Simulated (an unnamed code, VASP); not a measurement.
# CrSBr in two plane-wave programs

One calculation is typed for both programs; each brings its own data sets and cutoff. How far apart do they land? The structure shown is the end of the VASP relaxation below.

Program: the unnamed code. Level of theory: plane waves, with VASP 6.6.1 beside it; single point at LDA and band structure at LDA. Results are calculated unless marked as measured.

### 1. Starting point

The cell holds 6 atoms: 2 Br, 2 Cr and 2 S. Cell: a = 3.540 Å, b = 4.755 Å, c = 20.608 Å, α = 90.0°, β = 90.0°, γ = 90.0°. It derives from CrSBr. As first built, before any earlier steps moved the atoms: kind sheets cut from a layered crystal; sheets 1. Vacuum lies along c.

As a file:

```xyz
6
Lattice="3.5405 0.0000 0.0000 0.0000 4.7555 0.0000 0.0000 0.0000 20.6079" Properties=species:S:1:pos:R:3
Br    1.7702    2.3777   13.0031
Br    0.0000    0.0000    7.6049
Cr    0.0000    2.3777   11.2770
Cr    1.7702    0.0000    9.3310
S     0.0000    0.0000   10.8669
S     1.7702    2.3777    9.7410
```

### 2. VASP: relaxation, LDA

This run makes the geometry at which the two programs are then compared.

Lines of VASP's logs that name or quote its potential files are left out.

File INCAR:

```
SYSTEM = CrSBr
PREC = Normal
ENCUT = 300
EDIFF = 1E-05
NELM = 120
ISMEAR = 0
SIGMA = 0.05
LREAL = .FALSE.
ALGO = Fast
GGA = CA
NBANDS = 28
ISPIN = 2
MAGMOM = 0 0 3 3 0 0
LMAXMIX = 4
LORBIT = 11
LWAVE = .FALSE.
LCHARG = .FALSE.
KPAR = 2
IBRION = 2
NSW = 40
ISIF = 2
EDIFFG = -0.03
POTIM = 0.4
MAXMIX = 40
IDIPOL = 3
LDIPOL = .TRUE.
DIPOL = 0.5 0.5 0.5
```

File POSCAR:

```
CrSBr
1.0
    3.5404561400      0.0000000000      0.0000000000
    0.0000000000      4.7554718500      0.0000000000
    0.0000000000      0.0000000000     20.6079277397
Br Cr S
2 2 2
Direct
    0.5000000000      0.5000000000      0.6360623880
    0.0000000000      0.0000000000      0.3639376120
    0.0000000000      0.5000000000      0.5493903630
    0.5000000000      0.0000000000      0.4506096370
    0.0000000000      0.0000000000      0.5287155500
    0.5000000000      0.5000000000      0.4712844500
```

File KPOINTS:

```
Automatic mesh
0
Gamma
7 5 1
0 0 0
```

The projector-augmented-wave data sets are Br, Cr and S (LDA family, release 64).

Started as:

```
$ mpirun -np 2 vasp_std
```

Numbers of over 12 decimals in the logs are rounded to 6 here.

Log:

```text
[banner, memory and clock lines left out]
running    2 mpi-ranks, on    1 nodes
 distrk:  each k-point on    1 cores,    2 groups
 distr:  one band on    1 cores,    1 groups

 POSCAR found type information on POSCAR BrCrS
 POSCAR found :  3 types and       6 ions
 LDA part: xc-table for (Slater(with rela. corr.)+CA(PZ))
 , standard interpolation
 POSCAR, INCAR and KPOINTS ok, starting setup
 FFT: planning ... GRIDC
 FFT: planning ... GRID_SOFT
 FFT: planning ... GRID
 WAVECAR not read
 entering main loop
       N       E                     dE             d eps       ncg     rms          rms(c)
DAV:   1     0.297022007921E+03    0.29702E+03   -0.96615E+03  1344   0.697E+02
DAV:   2     0.190787840289E+02   -0.27794E+03   -0.26471E+03  1500   0.229E+02
DAV:   3    -0.388761697205E+02   -0.57955E+02   -0.55903E+02  2112   0.106E+02
DAV:   4    -0.419680936563E+02   -0.30919E+01   -0.30247E+01  1940   0.301E+01
DAV:   5    -0.420440200125E+02   -0.75926E-01   -0.75624E-01  1972   0.477E+00    0.190E+01
RMM:   6    -0.402004853955E+02    0.18435E+01   -0.33340E+01  1350   0.555E+01    0.235E+01
RMM:   7    -0.380335360911E+02    0.21669E+01   -0.54051E+00  1348   0.235E+01    0.815E+00
RMM:   8    -0.381979343087E+02   -0.16440E+00   -0.19298E+00  1645   0.502E+00    0.349E+00
RMM:   9    -0.381844931772E+02    0.13441E-01   -0.16020E-01  1614   0.183E+00    0.101E+00
RMM:  10    -0.381887688728E+02   -0.42757E-02   -0.18158E-02  1663   0.812E-01    0.430E-01
RMM:  11    -0.381888056089E+02   -0.36736E-04   -0.39703E-03  1567   0.369E-01    0.220E-01
RMM:  12    -0.381891769223E+02   -0.37131E-03   -0.13997E-03  1569   0.176E-01    0.130E-01
RMM:  13    -0.381893953735E+02   -0.21845E-03   -0.29308E-04  1548   0.123E-01    0.470E-02
RMM:  14    -0.381895609730E+02   -0.16560E-03   -0.11152E-04  1267   0.490E-02    0.190E-02
RMM:  15    -0.381897009315E+02   -0.13996E-03   -0.41848E-05  1112   0.321E-02    0.117E-02
RMM:  16    -0.381897924133E+02   -0.91482E-04   -0.14125E-05   920   0.267E-02    0.921E-03
RMM:  17    -0.381899170785E+02   -0.12467E-03   -0.14711E-05   926   0.195E-02    0.622E-03
RMM:  18    -0.381900234676E+02   -0.10639E-03   -0.16823E-05   946   0.189E-02    0.381E-03
RMM:  19    -0.381900445321E+02   -0.21065E-04   -0.46104E-06   857   0.164E-02    0.216E-03
RMM:  20    -0.381900604212E+02   -0.15889E-04   -0.38414E-06   853   0.101E-02    0.104E-03
RMM:  21    -0.381900648728E+02   -0.44516E-05   -0.12547E-06   772   0.928E-03
   1 F= -.38190065E+02 E0= -.38190062E+02  d E =-.381901E+02  mag=     6.0000
[... from here on, the cycles between the ionic steps are left out ...]
   2 F= -.38228085E+02 E0= -.38228082E+02  d E =-.380203E-01  mag=     6.0000
   3 F= -.38260353E+02 E0= -.38260346E+02  d E =-.702877E-01  mag=     6.0000
   4 F= -.38260551E+02 E0= -.38260545E+02  d E =-.704863E-01  mag=     6.0000
   5 F= -.38264490E+02 E0= -.38264483E+02  d E =-.393892E-02  mag=     6.0000
   6 F= -.38267892E+02 E0= -.38267885E+02  d E =-.734074E-02  mag=     6.0000
   7 F= -.38270694E+02 E0= -.38270688E+02  d E =-.280192E-02  mag=     6.0001
   8 F= -.38271562E+02 E0= -.38271557E+02  d E =-.366968E-02  mag=     6.0001
 curvature:  -2.56 expect dE=-0.221E-03 dE for cont linesearch -0.990E-04
 ZBRENT: interpolating
 opt :   2.2535  next Energy=   -38.271638 (dE=-0.375E-02)
 bond charge predicted
       N       E                     dE             d eps       ncg     rms          rms(c)
DAV:   1    -0.382713341354E+02    0.23047E-03   -0.36601E-02  1392   0.848E-01    0.190E-01
RMM:   2    -0.382715601528E+02   -0.22602E-03   -0.94632E-04  1525   0.233E-01    0.725E-02
RMM:   3    -0.382715913627E+02   -0.31210E-04   -0.17241E-04  1365   0.774E-02    0.879E-02
RMM:   4    -0.382715962415E+02   -0.48788E-05   -0.20159E-05   945   0.365E-02
   9 F= -.38271596E+02 E0= -.38271592E+02  d E =-.370433E-02  mag=     6.0001
 curvature:  -1.98 expect dE=-0.654E-04 dE for cont linesearch -0.997E-05
 trial: gam= 0.02012 g(F)=  0.330E-04 g(S)=  0.000E+00 ort = 0.175E-03 (trialstep = 0.140E+01)
 search vector abs. value=  0.425E-04
 reached required accuracy - stopping structural energy minimisation
```

Hardware: 2 MPI ranks of Intel Xeon 6975P-C (Granite Rapids), shared host.

OUTCAR, selected parts (step 2):

```text
ion  position               nearest neighbor table
   1  0.500  0.500  0.636-   3 2.51   3 2.51
   2  0.000  0.000  0.364-   4 2.51   4 2.51
   3  0.000  0.500  0.549-   6 2.39   6 2.39   5 2.42   5 2.42   1 2.51   1 2.51
   4  0.500  0.000  0.451-   5 2.39   5 2.39   6 2.42   6 2.42   2 2.51   2 2.51
   5  0.000  0.000  0.529-   4 2.39   4 2.39   3 2.42   3 2.42
   6  0.500  0.500  0.471-   3 2.39   3 2.39   4 2.42   4 2.42

  LATTYP: Found a simple orthorhombic cell.
 ALAT       =     3.5404561400
 B/A-ratio  =     1.3431805570
 C/A-ratio  =     5.8206984990

 Subroutine GETGRP returns: Found  8 space group operations
 (whereof  4 operations were pure point group operations)

The static configuration has the point symmetry C_2v.
 The point group associated with its full space group is D_2h.

 Found     12 irreducible k-points:

   k-points           NKPTS =     12   k-points in BZ     NKDIM =     12   number of bands    NBANDS=     28

   dimension x,y,z NGX =    16 NGY =   20 NGZ =   90
   dimension x,y,z NGXF=    32 NGYF=   40 NGZF=  180

   ENCUT  =  300.0 eV  22.05 Ry    4.70 a.u.   5.00  6.72 29.10*2*pi/ulx,y,z

   NELECT =      38.0000    total number of electrons

 k-points in reciprocal lattice and weights: Automatic mesh
   0.00000000  0.00000000  0.00000000       0.029
   0.14285714  0.00000000  0.00000000       0.057
   0.28571429  0.00000000  0.00000000       0.057
   0.42857143  0.00000000  0.00000000       0.057
   0.00000000  0.20000000  0.00000000       0.057
   0.14285714  0.20000000  0.00000000       0.114
   0.28571429  0.20000000  0.00000000       0.114
   0.42857143  0.20000000  0.00000000       0.114
   0.00000000  0.40000000  0.00000000       0.057
   0.14285714  0.40000000  0.00000000       0.114
   0.28571429  0.40000000  0.00000000       0.114
   0.42857143  0.40000000  0.00000000       0.114

 dipolmoment           0.000000      0.000000     -0.000000 electrons x Angstroem

 average (electrostatic) potential at core
       1 -73.9874       2 -73.9874       3 -51.5208       4 -51.5208       5 -94.4755
       6 -94.4755

 E-fermi :  -2.3299

 spin component 1
 k-point     1 :       0.0000    0.0000    0.0000
  band No.  band energies     occupation
    ...
     18      -3.4956      1.00000
     19      -3.4315      1.00000
     20      -3.3974      1.00000
     21      -2.8327      1.00000
     22      -2.4364      0.99870
     23      -2.2097      0.00034
     24      -2.0479      0.00000
     25      -0.5705      0.00000
     26      -0.4950      0.00000
     27       2.0920      0.00000
    ...

 k-point     2 :       0.1429    0.0000    0.0000
  band No.  band energies     occupation
    ...
     18      -3.3797      1.00000
     19      -3.0909      1.00000
     20      -3.0749      1.00000
     21      -2.8093      1.00000
     22      -2.5359      1.00000
     23      -2.1461      0.00000
     24      -2.0902      0.00000
     25      -1.1410      0.00000
     26      -0.8833      0.00000
     27       2.5096      0.00000
    ...

 k-point     3 :       0.2857    0.0000    0.0000
  band No.  band energies     occupation
    ...
     18      -3.2822      1.00000
     19      -3.1014      1.00000
     20      -2.9496      1.00000
     21      -2.8074      1.00000
     22      -2.7386      1.00000
     23      -2.1993      0.00011
     24      -2.1207      0.00000
     25      -1.2166      0.00000
     26      -1.1007      0.00000
     27       2.8635      0.00000
    ...

 k-point     4 :       0.4286    0.0000    0.0000
  band No.  band energies     occupation
    ...
     18      -3.3555      1.00000
     19      -3.2904      1.00000
     20      -3.2206      1.00000
     21      -2.9320      1.00000
     22      -2.7808      1.00000
     23      -2.2107      0.00037
     24      -2.1609      0.00000
     25      -0.8219      0.00000
     26      -0.7839      0.00000
     27       2.7260      0.00000
    ...

 k-point     5 :       0.0000    0.2000    0.0000
  band No.  band energies     occupation
    ...
     18      -3.3284      1.00000
     19      -3.2336      1.00000
     20      -3.1878      1.00000
     21      -3.0304      1.00000
     22      -2.9818      1.00000
     23      -1.4783      0.00000
     24      -0.7849      0.00000
     25      -0.5121      0.00000
     26      -0.4172      0.00000
     27       2.4740      0.00000
    ...

 k-point     6 :       0.1429    0.2000    0.0000
  band No.  band energies     occupation
    ...
     18      -3.3719      1.00000
     19      -3.1306      1.00000
     20      -2.9941      1.00000
     21      -2.9870      1.00000
     22      -2.9097      1.00000
     23      -1.4650      0.00000
     24      -1.0517      0.00000
     25      -0.8084      0.00000
     26      -0.7678      0.00000
     27       2.7951      0.00000
    ...

  Total       -2.9588975     -4.1169644     -0.1064622      0.0000000      0.0000000      0.0000000
  in kB      -13.6632288    -19.0108063     -0.4916081      0.0000000      0.0000000      0.0000000
  external PRESSURE =     -11.0552144 kB  Pullay stress =       0.0000000 kB

  energy-cutoff  :      300.00
  volume of cell :      346.97
      direct lattice vectors                 reciprocal lattice vectors
     3.540456140  0.000000000  0.000000000     0.282449481  0.000000000  0.000000000
     0.000000000  4.755471850  0.000000000     0.000000000  0.210284075  0.000000000
     0.000000000  0.000000000 20.607927740     0.000000000  0.000000000  0.048525015

 POSITION                                       TOTAL-FORCE (eV/Angst)
 -----------------------------------------------------------------------------------
      1.77023      2.37774     13.00307         0.000000      0.000000     -0.003209
      0.00000      0.00000      7.60486         0.000000      0.000000      0.003209
      0.00000      2.37774     11.27697         0.000000      0.000000      0.002731
      1.77023      0.00000      9.33096         0.000000      0.000000     -0.002731
      0.00000      0.00000     10.86694         0.000000      0.000000      0.020247
      1.77023      2.37774      9.74099         0.000000      0.000000     -0.020247
 -----------------------------------------------------------------------------------
    total drift:                                0.000000      0.000000     -0.000000

  FREE ENERGIE OF THE ION-ELECTRON SYSTEM (eV)
  ---------------------------------------------------
  free  energy   TOTEN  =       -38.2715962415 eV

  energy  without entropy=      -38.2715870676  energy(sigma->0) =      -38.27159165

 reached required accuracy - stopping structural energy minimisation

 vacuum level on the upper side and lower side of the slab         3.356         3.356

 total charge
# of ion       s       p       d       tot
------------------------------------------
    1        1.614   3.228   0.024   4.866
    2        1.614   3.228   0.024   4.866
    3        0.387   0.547   4.288   5.222
    4        0.387   0.547   4.288   5.222
    5        1.332   2.396   0.000   3.727
    6        1.332   2.396   0.000   3.727
--------------------------------------------------
tot          6.665  12.342   8.623  27.631

 magnetization (x)
# of ion       s       p       d       tot
------------------------------------------
    1        0.001   0.019   0.007   0.027
    2        0.001   0.019   0.007   0.027
    3        0.039   0.041   2.798   2.879
    4        0.039   0.041   2.798   2.879
    5       -0.005  -0.082   0.000  -0.087
    6       -0.005  -0.082   0.000  -0.087
--------------------------------------------------
tot          0.070  -0.042   5.610   5.638

[... 6 further parts left out ...]
```

CONTCAR:

```
CrSBr
   1.00000000000000
     3.5404561399999999    0.0000000000000000    0.0000000000000000
     0.0000000000000000    4.7554718500000002    0.0000000000000000
     0.0000000000000000    0.0000000000000000   20.6079277396999991
  Br              Cr              S
     2     2     2
Direct
     0.5000000000000000    0.5000000000000000    0.6309741430000488
     0.0000000000000000    0.0000000000000000    0.3690258569999512
     0.0000000000000000    0.5000000000000000    0.5472152262692713
     0.5000000000000000    0.0000000000000000    0.4527847737307288
     0.0000000000000000    0.0000000000000000    0.5273183100457216
     0.5000000000000000    0.5000000000000000    0.4726816899542784
```

The data set Cr keeps the semicore shell frozen, which is cheaper and a little less accurate.

[end of part 1 of 3]

[Lines on the potential files, build, host, timing and source positions are cut from VASP's logs without a mark.]

[Logs are printed without paths, hosts, clocks, repeated set-up lines and the standing remarks that a program may print on its own settings, such as how far it seeks lower states.]

[Hosts, paths, dates, database ids (printed as entryN), source tags and the programs' standing remarks are cut or masked in the printed files.]
